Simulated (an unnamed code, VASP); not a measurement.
**Cross-check of TiO2 (Rutile) between VASP and the unnamed code**

Aim: how closely do two programs agree when they are given the same cell, functional and k mesh?

Method: plane waves, with VASP 6.6.1 beside it; band structure at LDA, band structure at PBE and band structure at r2SCAN, in the unnamed code.

## (1) The structure

It takes space group P4_2/mnm (No. 136, tetragonal). Conventional cell: a = 4.592 Å, b = 4.592 Å, c = 2.957 Å, α = 90.00°, β = 90.00°, γ = 90.00°. Nearest to Ti lie 6 O at 1.95 to 1.98 Å. Nearest to O lie 3 Ti at 1.95 to 1.98 Å. Farther neighbours and most contacts between anions are not listed.

## (2) VASP: band structure, LDA

Levels along a path test the potential and the projectors away from the mesh points.

Lines of VASP's logs that name or quote its potential files are left out.

File INCAR:

```
SYSTEM = TiO2
PREC = Accurate
ENCUT = 520
EDIFF = 1E-06
NELM = 100
ISMEAR = 0
SIGMA = 0.02
LREAL = .FALSE.
ALGO = Normal
GGA = CA
NBANDS = 40
LASPH = .TRUE.
LORBIT = 11
LWAVE = .FALSE.
LCHARG = .FALSE.
KPAR = 4
NCORE = 2
```

File POSCAR:

```
TiO2
1.0
    4.5922000000      0.0000000000      0.0000000000
    0.0000000000      4.5922000000      0.0000000000
    0.0000000000      0.0000000000      2.9574000000
Ti O
2 4
Direct
    0.0000000000      0.0000000000      0.0000000000
    0.5000000000      0.5000000000      0.5000000000
    0.3049600000      0.3049600000      0.0000000000
    0.1950400000      0.8049600000      0.5000000000
    0.6950400000      0.6950400000      0.0000000000
    0.8049600000      0.1950400000      0.5000000000
```

File KPOINTS:

```
Automatic mesh
0
Gamma
3 3 5
0 0 0
```

File KPOINTS_OPT:

```
Line mode
16
Line-mode
Reciprocal
  0.00000000   0.00000000   0.00000000 GAMMA
  0.00000000   0.50000000   0.00000000 X

  0.00000000   0.50000000   0.00000000 X
  0.50000000   0.50000000   0.00000000 M

  0.50000000   0.50000000   0.00000000 M
  0.00000000   0.00000000   0.00000000 GAMMA

  0.00000000   0.00000000   0.00000000 GAMMA
  0.00000000   0.00000000   0.50000000 Z

  0.00000000   0.00000000   0.50000000 Z
  0.00000000   0.50000000   0.50000000 R

  0.00000000   0.50000000   0.50000000 R
  0.50000000   0.50000000   0.50000000 A

  0.50000000   0.50000000   0.50000000 A
  0.00000000   0.00000000   0.50000000 Z

  0.00000000   0.50000000   0.00000000 X
  0.00000000   0.50000000   0.50000000 R

  0.50000000   0.50000000   0.00000000 M
  0.50000000   0.50000000   0.50000000 A
```

PAW data sets: Ti_sv and O (PBE family, release 64).

Launch:

```console
mpirun -np 8 vasp_std
```

Numbers of over 12 decimals in the logs are rounded to 6 here.

The program printed:

```text
[banner, memory and clock lines left out]
running    8 mpi-ranks, on    1 nodes
 distrk:  each k-point on    2 cores,    4 groups
 distr:  one band on    2 cores,    1 groups

 POSCAR found type information on POSCAR TiO
 POSCAR found :  2 types and       6 ions
|                                                                             |
|               ----> ADVICE to this user running VASP <----                  |
|                                                                             |
|     You enforced a specific xc type in the INCAR file but a different       |
|     [... a line on the potential file left out ...]
|     I HOPE YOU KNOW WHAT YOU ARE DOING!                                     |
|                                                                             |

 LDA part: xc-table for (Slater(with rela. corr.)+CA(PZ))
 , standard interpolation
 POSCAR, INCAR and KPOINTS ok, starting setup
 FFT: planning ... GRIDC
 FFT: planning ... GRID_SOFT
 FFT: planning ... GRID
 WAVECAR not read
 entering main loop
       N       E                     dE             d eps       ncg     rms          rms(c)
DAV:   1     0.625374221602E+03    0.62537E+03   -0.23120E+04   720   0.142E+03
DAV:   2     0.821659254827E+01   -0.61716E+03   -0.56042E+03   720   0.444E+02
DAV:   3    -0.705510644117E+02   -0.78768E+02   -0.76930E+02   920   0.157E+02
DAV:   4    -0.754183020851E+02   -0.48672E+01   -0.48420E+01  1064   0.336E+01
DAV:   5    -0.755861627780E+02   -0.16786E+00   -0.16785E+00   896   0.481E+00    0.316E+01
DAV:   6    -0.599378062738E+02    0.15648E+02   -0.36973E+01   960   0.725E+01    0.120E+01
DAV:   7    -0.592757234561E+02    0.66208E+00   -0.70424E+00   872   0.268E+01    0.986E+00
DAV:   8    -0.589405503837E+02    0.33517E+00   -0.53849E-01   864   0.762E+00    0.485E+00
DAV:   9    -0.590173668038E+02   -0.76816E-01   -0.39268E-01  1104   0.719E+00    0.329E+00
DAV:  10    -0.589398340344E+02    0.77533E-01   -0.10798E-01   936   0.345E+00    0.218E+00
DAV:  11    -0.588999146057E+02    0.39919E-01   -0.68657E-02   816   0.344E+00    0.306E-01
DAV:  12    -0.588993836159E+02    0.53099E-03   -0.77825E-03   896   0.683E-01    0.204E-01
DAV:  13    -0.588992161592E+02    0.16746E-03   -0.52349E-04   896   0.189E-01    0.144E-01
DAV:  14    -0.588989767253E+02    0.23943E-03   -0.48168E-04   960   0.128E-01    0.473E-02
DAV:  15    -0.588989844521E+02   -0.77268E-05   -0.47203E-05   792   0.421E-02    0.418E-02
DAV:  16    -0.588989663759E+02    0.18076E-04   -0.16946E-05  1000   0.512E-02    0.134E-02
DAV:  17    -0.588989661908E+02    0.18514E-06   -0.30276E-06   824   0.120E-02
   1 F= -.58898966E+02 E0= -.58898966E+02  d E =-.940437E-38
 Start KPOINTS_OPT (optional k-point list driver)
k-point batch [1-9\144]
       N       E                     dE             ncg
DAV:   1     0.318591464977E+03   -0.13643E+04      728
DAV:   2    -0.475041283332E+04   -0.50690E+04      768
DAV:   3    -0.537564551095E+04   -0.62523E+03      936
DAV:   4    -0.541459791764E+04   -0.38952E+02     1048
DAV:   5    -0.541579722455E+04   -0.11993E+01      840
DAV:   6    -0.541582411752E+04   -0.26893E-01      952
DAV:   7    -0.541582468361E+04   -0.56609E-03      864
DAV:   8    -0.541582468854E+04   -0.49287E-05      872
DAV:   9    -0.541582468859E+04   -0.46025E-07      504
[...]
k-point batch [136-144\144]
       N       E                     dE             ncg
DAV:   1     0.268528282382E+03   -0.16435E+05      720
DAV:   2    -0.478940525185E+04   -0.50579E+04      744
DAV:   3    -0.540587592212E+04   -0.61647E+03      976
DAV:   4    -0.544834324420E+04   -0.42467E+02     1008
DAV:   5    -0.544971537529E+04   -0.13721E+01      928
DAV:   6    -0.544973202285E+04   -0.16648E-01      928
DAV:   7    -0.544973221933E+04   -0.19648E-03      888
DAV:   8    -0.544973222270E+04   -0.33717E-05      752
DAV:   9    -0.544973222276E+04   -0.58937E-07      520
```

Parts of OUTCAR (step 2):

```text
ion  position               nearest neighbor table
   1  0.000  0.000  0.000-   4 1.95   6 1.95   4 1.95   6 1.95   5 1.98   3 1.98
   2  0.500  0.500  0.500-   3 1.95   5 1.95   3 1.95   5 1.95   4 1.98   6 1.98
   3  0.305  0.305  0.000-   2 1.95   2 1.95   1 1.98
   4  0.195  0.805  0.500-   1 1.95   1 1.95   2 1.98
   5  0.695  0.695  0.000-   2 1.95   2 1.95   1 1.98
   6  0.805  0.195  0.500-   1 1.95   1 1.95   2 1.98

  LATTYP: Found a simple tetragonal cell.
 ALAT       =     4.5922000000
 C/A-ratio  =     0.6440050520

 Subroutine GETGRP returns: Found 16 space group operations
 (whereof  8 operations were pure point group operations)

The static configuration has the point symmetry D_2h.
 The point group associated with its full space group is D_4h.

 Found      9 irreducible k-points:

   k-points           NKPTS =      9   k-points in BZ     NKDIM =      9   number of bands    NBANDS=     40

   dimension x,y,z NGX =    36 NGY =   36 NGZ =   24
   dimension x,y,z NGXF=    72 NGYF=   72 NGZF=   48

   ENCUT  =  520.0 eV  38.22 Ry    6.18 a.u.   8.54  8.54  5.50*2*pi/ulx,y,z

   NELECT =      48.0000    total number of electrons

 k-points in reciprocal lattice and weights: Automatic mesh
   0.00000000  0.00000000  0.00000000       0.022
   0.33333333  0.00000000  0.00000000       0.089
   0.33333333  0.33333333  0.00000000       0.089
   0.00000000  0.00000000  0.20000000       0.044
   0.33333333  0.00000000  0.20000000       0.178
   0.33333333  0.33333333  0.20000000       0.178
   0.00000000  0.00000000  0.40000000       0.044
   0.33333333  0.00000000  0.40000000       0.178
   0.33333333  0.33333333  0.40000000       0.178

 average (electrostatic) potential at core
       1 -75.8610       2 -75.8610       3 -69.2296       4 -69.2296       5 -69.2296
       6 -69.2296

 E-fermi :   4.6750

 k-point     1 :       0.0000    0.0000    0.0000
  band No.  band energies     occupation
    ...
     20       2.4984      2.00000
     21       3.7955      2.00000
     22       4.0471      2.00000
     23       4.0471      2.00000
     24       4.4969      2.00000
     25       6.2723      0.00000
     26       6.5693      0.00000
     27       6.8221      0.00000
     28       6.9119      0.00000
     29       6.9119      0.00000
    ...

 k-point     2 :       0.3333    0.0000    0.0000
  band No.  band energies     occupation
    ...
     20       2.4664      2.00000
     21       2.5973      2.00000
     22       3.2157      2.00000
     23       3.5959      2.00000
     24       4.0894      2.00000
     25       6.7290      0.00000
     26       6.9824      0.00000
     27       7.2743      0.00000
     28       7.3513      0.00000
     29       7.4826      0.00000
    ...

 k-point     3 :       0.3333    0.3333    0.0000
  band No.  band energies     occupation
    ...
     20       2.6627      2.00000
     21       2.8528      2.00000
     22       2.9676      2.00000
     23       3.2484      2.00000
     24       3.8015      2.00000
     25       6.3385      0.00000
     26       6.8333      0.00000
     27       6.9285      0.00000
     28       7.3199      0.00000
     29       7.9442      0.00000
    ...

  Total       -2.3018383     -2.3018383     -3.2685036     -0.0000000      0.0000000      0.0000000
  in kB      -59.1335210    -59.1335210    -83.9668550     -0.0000000      0.0000000      0.0000000
  external PRESSURE =     -67.4112990 kB  Pullay stress =       0.0000000 kB

  energy-cutoff  :      520.00
  volume of cell :       62.37
      direct lattice vectors                 reciprocal lattice vectors
     4.592200000  0.000000000  0.000000000     0.217760550  0.000000000  0.000000000
     0.000000000  4.592200000  0.000000000     0.000000000  0.217760550  0.000000000
     0.000000000  0.000000000  2.957400000     0.000000000  0.000000000  0.338134848

 POSITION                                       TOTAL-FORCE (eV/Angst)
 -----------------------------------------------------------------------------------
      0.00000      0.00000      0.00000         0.000000      0.000000      0.000000
      2.29610      2.29610      1.47870         0.000000      0.000000      0.000000
      1.40044      1.40044      0.00000        -0.004266     -0.004266     -0.000000
      0.89566      3.69654      1.47870         0.004266     -0.004266      0.000000
      3.19176      3.19176      0.00000         0.004266      0.004266      0.000000
      3.69654      0.89566      1.47870        -0.004266      0.004266      0.000000
 -----------------------------------------------------------------------------------
    total drift:                                0.000000      0.000000     -0.000000

  FREE ENERGIE OF THE ION-ELECTRON SYSTEM (eV)
  ---------------------------------------------------
  free  energy   TOTEN  =       -58.8989661908 eV

  energy  without entropy=      -58.8989661908  energy(sigma->0) =      -58.89896619

 total charge
# of ion       s       p       d       tot
------------------------------------------
    1        2.226   6.310   1.747  10.282
    2        2.226   6.310   1.747  10.282
    3        1.559   3.474   0.000   5.033
    4        1.559   3.474   0.000   5.033
    5        1.559   3.474   0.000   5.033
    6        1.559   3.474   0.000   5.033
--------------------------------------------------
tot         10.688  26.514   3.494  40.696

[... 3 further parts left out ...]
```

At this level the cell is under a tension of 6.7 GPa, so at these settings it is away from equilibrium.

## (3) the unnamed code: band structure, LDA

The unnamed code runs on its default PAW (the set named soft_2) files.

The same cell, functional (in two slightly different forms), mesh and smearing now go to the unnamed code, which takes its cutoff from its data sets.

File input.yaml:

```yaml
crystal:
  lattice:
    - [4.5922, 0.0, 0.0]
    - [0.0, 4.5922, 0.0]
    - [0.0, 0.0, 2.9574]
  atoms:
    - { symbol: Ti, position: [0.0, 0.0, 0.0] }
    - { symbol: Ti, position: [0.5, 0.5, 0.5] }
    - { symbol: O, position: [0.30496, 0.30496, 0.0] }
    - { symbol: O, position: [0.19504, 0.80496, 0.5] }
    - { symbol: O, position: [0.69504, 0.69504, 0.0] }
    - { symbol: O, position: [0.80496, 0.19504, 0.5] }
hamiltonian:
  xc: lda
  pseudopotentials: { kind: paw }
kpoints:
  mp_grid: { grid: [3, 3, 5] }
  band_path:
    path:
      - [0.0, 0.0, 0.0]
      - [0.0, 0.13333, 0.0]
      - [0.0, 0.3, 0.0]
      - [0.0, 0.46667, 0.0]
      - [0.1, 0.5, 0.0]
      - [0.26667, 0.5, 0.0]
      - [0.43333, 0.5, 0.0]
      - [0.43333, 0.43333, 0.0]
      - [0.26667, 0.26667, 0.0]
      - [0.1, 0.1, 0.0]
      - [0.0, 0.0, 0.03333]
      - [0.0, 0.0, 0.2]
      - [0.0, 0.0, 0.36667]
      - [0.0, 0.0, 0.5]
      - [0.0, 0.16667, 0.5]
      - [0.0, 0.3, 0.5]
      - [0.0, 0.46667, 0.5]
      - [0.1, 0.5, 0.5]
      - [0.26667, 0.5, 0.5]
      - [0.43333, 0.5, 0.5]
      - [0.43333, 0.43333, 0.5]
      - [0.26667, 0.26667, 0.5]
      - [0.1, 0.1, 0.5]
      - [0.0, 0.5, 0.03333]
      - [0.0, 0.5, 0.2]
      - [0.0, 0.5, 0.36667]
      - [0.5, 0.5, 0.0]
      - [0.5, 0.5, 0.16667]
      - [0.5, 0.5, 0.33333]
      - [0.5, 0.5, 0.5]
    npoints: 1
scf:
  occupations: { method: gaussian, width: 0.02 }
  n_extra_bands: 9
output:
  forces: true
  stress: true
  eigenvalues: true
```

Launch:

```console
dft run input.yaml --threads 4 --pin off --max-ram 9216MiB --backend cpu --events-out ev --progress --plain --runs-dir out
```

The program printed:

```text
scf.n_extra_bands = 9 over 24 filled bands (N_el = 48.0): the run solves 33 bands
Engine: dft, aarch64-unknown-linux-gnu
Pseudopotentials: kind: paw
Pseudopotential: Ti, paw, valence charge 12, recommended cutoff 420 eV (normal), Ti.paw
Pseudopotential: O, paw, valence charge 6, recommended cutoff 420 eV (normal), O.paw
Functional definition: SPW92
  exchange = slater_x
  correlation = pw_c
Crystal: 6 atoms, lattice volume = 62.367 Å³
Basis set: ecut = 420 eV, 1217 PW (Γ)
Bands: 33, of which v1, the nominal top of the filled ones, is band 24 counted from 1 (23 counted from 0)
Symmetry: 16 space group operations
Space group: P42/mnm (ITA 136), of the structure as read, at distance tolerance 4.0e-5 Å
k-points: 9 of 45
Non-local potential: Ti, projectors of the file, l = 0: 3, l = 1: 2, l = 2: 3, l = 3: 1
Non-local potential: O, projectors of the file, l = 0: 2, l = 1: 2, l = 2: 1
PAW form: soft (Blöchl's): semilocal exchange-correlation on the pseudo side does not see the compensation charge
PAW frozen core: Ti, regenerated for the run's functional, and the local potential with it (the file was generated under x = pbe(κ = 0.804, μ = 0.219515), c = pbe(β = 0.066725))
PAW frozen core: O, regenerated for the run's functional, and the local potential with it (the file was generated under x = pbe(κ = 0.804, μ = 0.219515), c = pbe(β = 0.066725))
PAW one-centre angular grid: Ti, 590 points (default); XC on 64 Gauss nodes
PAW one-centre angular grid: O, 110 points (default); XC on 64 Gauss nodes
Initial density: superposition of atomic densities (neutral atoms: chi_scale 0, normalization atom), corrected by the library's trained network
Initial wavefunctions: pseudopotential atomic-orbital guess
Functional: x = slater, c = lda
SCF iter   1: F=—  HF=-7130.402277 eV  |F-HF|=—  |Δ(HF+E_count)|=         —  Δρ=2.31e-2  dr2=3.15e-1  ethr=1.77e-3  ⟨swp⟩=6.1  Hψ=1216  notcnv=0  defer=1
preconditioner: auto → Resta (q_TF=auto, 2.612 Å⁻¹)  ε∞=7.9  [insulator: Δε(μ)=1.559 eV  Ē_g=10.127 eV  σ=0.020 eV  W_gap=1.00  n_scr=18 (ndim 8)  ℏωp=26.6 eV  f_vac=0.017  D(μ)=0.00/eV (n_scr^D=0)  ε∞_Penn≈7.9]
SCF iter   2: F=—  HF=-7130.354828 eV  |F-HF|=—  |Δ(HF+E_count)|=   4.74e-2  Δρ=1.28e-2  dr2=8.10e-2  ethr=6.55e-4  ⟨swp⟩=2.3  Hψ=519  notcnv=0  defer=25
SCF iter   3: F=—  HF=-7130.340011 eV  |F-HF|=—  |Δ(HF+E_count)|=   1.48e-2  Δρ=3.77e-3  dr2=6.18e-3  ethr=1.69e-4  ⟨swp⟩=2.0  Hψ=433  notcnv=0  defer=25
SCF iter   4: F=—  HF=-7130.338401 eV  |F-HF|=—  |Δ(HF+E_count)|=   1.61e-3  Δρ=8.02e-4  dr2=3.16e-4  ethr=1.29e-5  ⟨swp⟩=2.0  Hψ=524  notcnv=0  defer=25
SCF iter   5: F=—  HF=-7130.338364 eV  |F-HF|=—  |Δ(HF+E_count)|=   3.75e-5  Δρ=1.96e-4  dr2=2.66e-5  ethr=6.59e-7  ⟨swp⟩=2.2  Hψ=388  notcnv=0  defer=25
SCF iter   6: F=—  HF=-7130.338351 eV  |F-HF|=—  |Δ(HF+E_count)|=   1.30e-5  Δρ=5.54e-5  dr2=1.57e-6  ethr=5.54e-8  ⟨swp⟩=3.0  Hψ=535  notcnv=0  defer=25
SCF iter   7: F=-7130.338351 eV  HF=-7130.338351 eV  |F-HF|=5.13e-8  |Δ(HF+E_count)|=   1.41e-7  Δρ=1.33e-5  dr2=9.82e-8  ethr=2.08e-10  ⟨swp⟩=7.1  Hψ=1301  notcnv=0
SCF 1 converged in 7 iterations: F = -7130.338351 eV  dr2 = 9.82e-8
  greatest PAW one-centre occupation: 0.999 electrons in one spin orbital (limit 2), on the Ti atom at site 1 (counted from 0), in its partial waves of l = 0
NSCF: frozen V_eff on 30 k-points
SCF converged after 7 iterations
Free energy (F): -7130.338351 eV
Harris-Foulkes:  -7130.338351 eV  (|F-HF|=5.13e-8)
Internal energy: -7130.338351 eV  (E = F + TS)
E sigma→0 (E₀):  -7130.338351 eV
Fermi energy:    9.681306 eV
--- Per-component energies (eV) ---
  E_band       = -400.658829
  E_kinetic    = 1240.115979
  E_local      = -3088.113763  (includes V_loc(G=0)·N_el)
  E_nonlocal   = 211.602622
  E_hartree    = 1167.536577
  E_xc         = -484.973973
  E_vxc        = -618.361655  (∫ρ·V_xc dr)
  E_paw        = -2580.460755  (= ΣΔE_a)
  E_vpaw       = -480.984970  (= ΣTr[D̂ρ^β])
  E_aug_tail   = 0.010200  (compensation charges beyond the density's cutoff)
  E_ewald      = -3597.094824
  E_core_change = 1.039587  (= ΣΔE_core)
  E_smearing   = -0.000000  (= −TS)
  E_closure    = -0.000000  (closes the sum)
  Σ components = -7130.338351   (vs F -7130.338351, Δ=0.00e0)
--- Forces (eV/Å), atoms counted from 1 ---
  atom   1  Ti     0.00000000    -0.00000000     0.00000000
  atom   2  Ti     0.00000000     0.00000000     0.00000000
  atom   3  O      0.02189098     0.02189098     0.00000000
  atom   4  O     -0.02189098     0.02189098     0.00000000
  atom   5  O     -0.02189098    -0.02189098     0.00000000
  atom   6  O      0.02189098    -0.02189098     0.00000000
  max |Σ_I F_I| component: 3.47e-18 eV/Å
--- Stress (GPa, compression-positive) ---
       -6.953364       0.000000       0.000000
        0.000000      -6.953364       0.000000
        0.000000       0.000000      -9.922936
  P = ⅓ Tr σ = -7.9432 GPa (-79.432 kbar)
--- Band table (eV; the first three rows and the last of 9) ---
  k-point 0: bands = [... 20 lower, 8.0798, 8.3314, 8.3314, 8.7773, 10.5853, 10.8752, 11.1322, 11.2235, ... 5 higher]
  k-point 1: bands = [... 20 lower, 6.8092, 7.5983, 7.5983, 8.5151, 10.9475, 11.1787, 11.3342, 11.6919, ... 5 higher]
  k-point 2: bands = [... 20 lower, 6.3263, 7.2258, 7.2895, 7.2895, 11.2831, 11.6185, 12.0022, 12.1970, ... 5 higher]
  k-point 8: bands = [... 20 lower, 6.9272, 7.3284, 7.6418, 8.0173, 10.8561, 11.5741, 11.7919, 11.8661, ... 5 higher]
```

Run time: 1 s. Hardware: 4 threads of Arm Neoverse V1, shared host; peak memory 0.31 GiB; 3.1 s of CPU time.

## (4) Comparison

Known differences besides the potentials themselves: the two LDA forms differ slightly; the cutoff is 420 eV in the unnamed code and 520 eV in VASP; the unnamed code makes its cores anew for this functional, VASP keeps those of its PBE data sets; VASP's log shows a relativistic correction to its local exchange, the unnamed code's none. Total energies have different zeros and are not compared.

Both answers:

```
                                        quantity  unnamed  VASP  difference
                                  pressure (GPa)   -7.94  -6.74       -1.20
pressure without the unnamed code's Pulay correction (GPa)   -8.99  -6.74       -2.25
                   gap over the path points (eV)   1.808  1.775      +0.033
```

Levels at points of the path, from each program's valence-band top (eV; 4 filled, then empty):

```
k (reciprocal lattice)                                 unnamed                                    VASP
     0.000 0.000 0.000   -0.70 -0.45 -0.45 0.00 1.81 2.10 2.35   -0.70 -0.45 -0.45 0.00 1.77 2.07 2.33
     0.000 0.133 0.000  -0.82 -0.78 -0.60 -0.06 1.91 2.23 2.49  -0.82 -0.79 -0.61 -0.06 1.88 2.21 2.46
     0.000 0.300 0.000  -1.79 -1.19 -0.88 -0.34 2.20 2.48 2.75  -1.80 -1.20 -0.88 -0.34 2.17 2.46 2.73
     0.000 0.467 0.000  -1.72 -1.59 -0.81 -0.69 2.45 2.51 2.96  -1.72 -1.59 -0.81 -0.69 2.43 2.48 2.93
     0.100 0.500 0.000  -1.62 -1.62 -0.83 -0.83 2.44 2.44 2.93  -1.63 -1.63 -0.83 -0.83 2.41 2.41 2.90
     0.267 0.500 0.000  -1.47 -1.47 -1.13 -1.13 2.19 2.19 2.69  -1.47 -1.47 -1.14 -1.14 2.16 2.16 2.66
     0.433 0.500 0.000  -1.32 -1.32 -1.10 -1.10 1.89 1.89 2.49  -1.33 -1.33 -1.10 -1.10 1.86 1.86 2.46
     0.433 0.433 0.000  -1.38 -1.30 -1.27 -0.99 1.86 1.99 2.47  -1.38 -1.30 -1.27 -0.99 1.82 1.96 2.44
     0.267 0.267 0.000  -1.81 -1.21 -1.17 -0.46 1.88 2.46 2.51  -1.82 -1.22 -1.17 -0.46 1.85 2.43 2.48
     0.100 0.100 0.000  -0.84 -0.82 -0.59 -0.06 1.87 2.27 2.45  -0.84 -0.83 -0.59 -0.06 1.84 2.25 2.42
```

At this near-relaxed geometry the largest component of a force difference is 26 meV/Å. Among the levels compared at these points, filled levels agree within 8 meV and empty ones within 33 meV. The unnamed code's pressure holds a Pulay correction of 1.05 GPa; VASP's holds none.

[end of part 1 of 3]

[Lines on the potential files, build, host, timing and source positions are cut from VASP's logs without a mark.]

[Logs are printed without paths, hosts, clocks, repeated set-up lines and the standing remarks that a program may print on its own settings, such as how far it seeks lower states.]

[Hosts, paths, dates, database ids (printed as entryN), source tags and the programs' standing remarks are cut or masked in the printed files.]
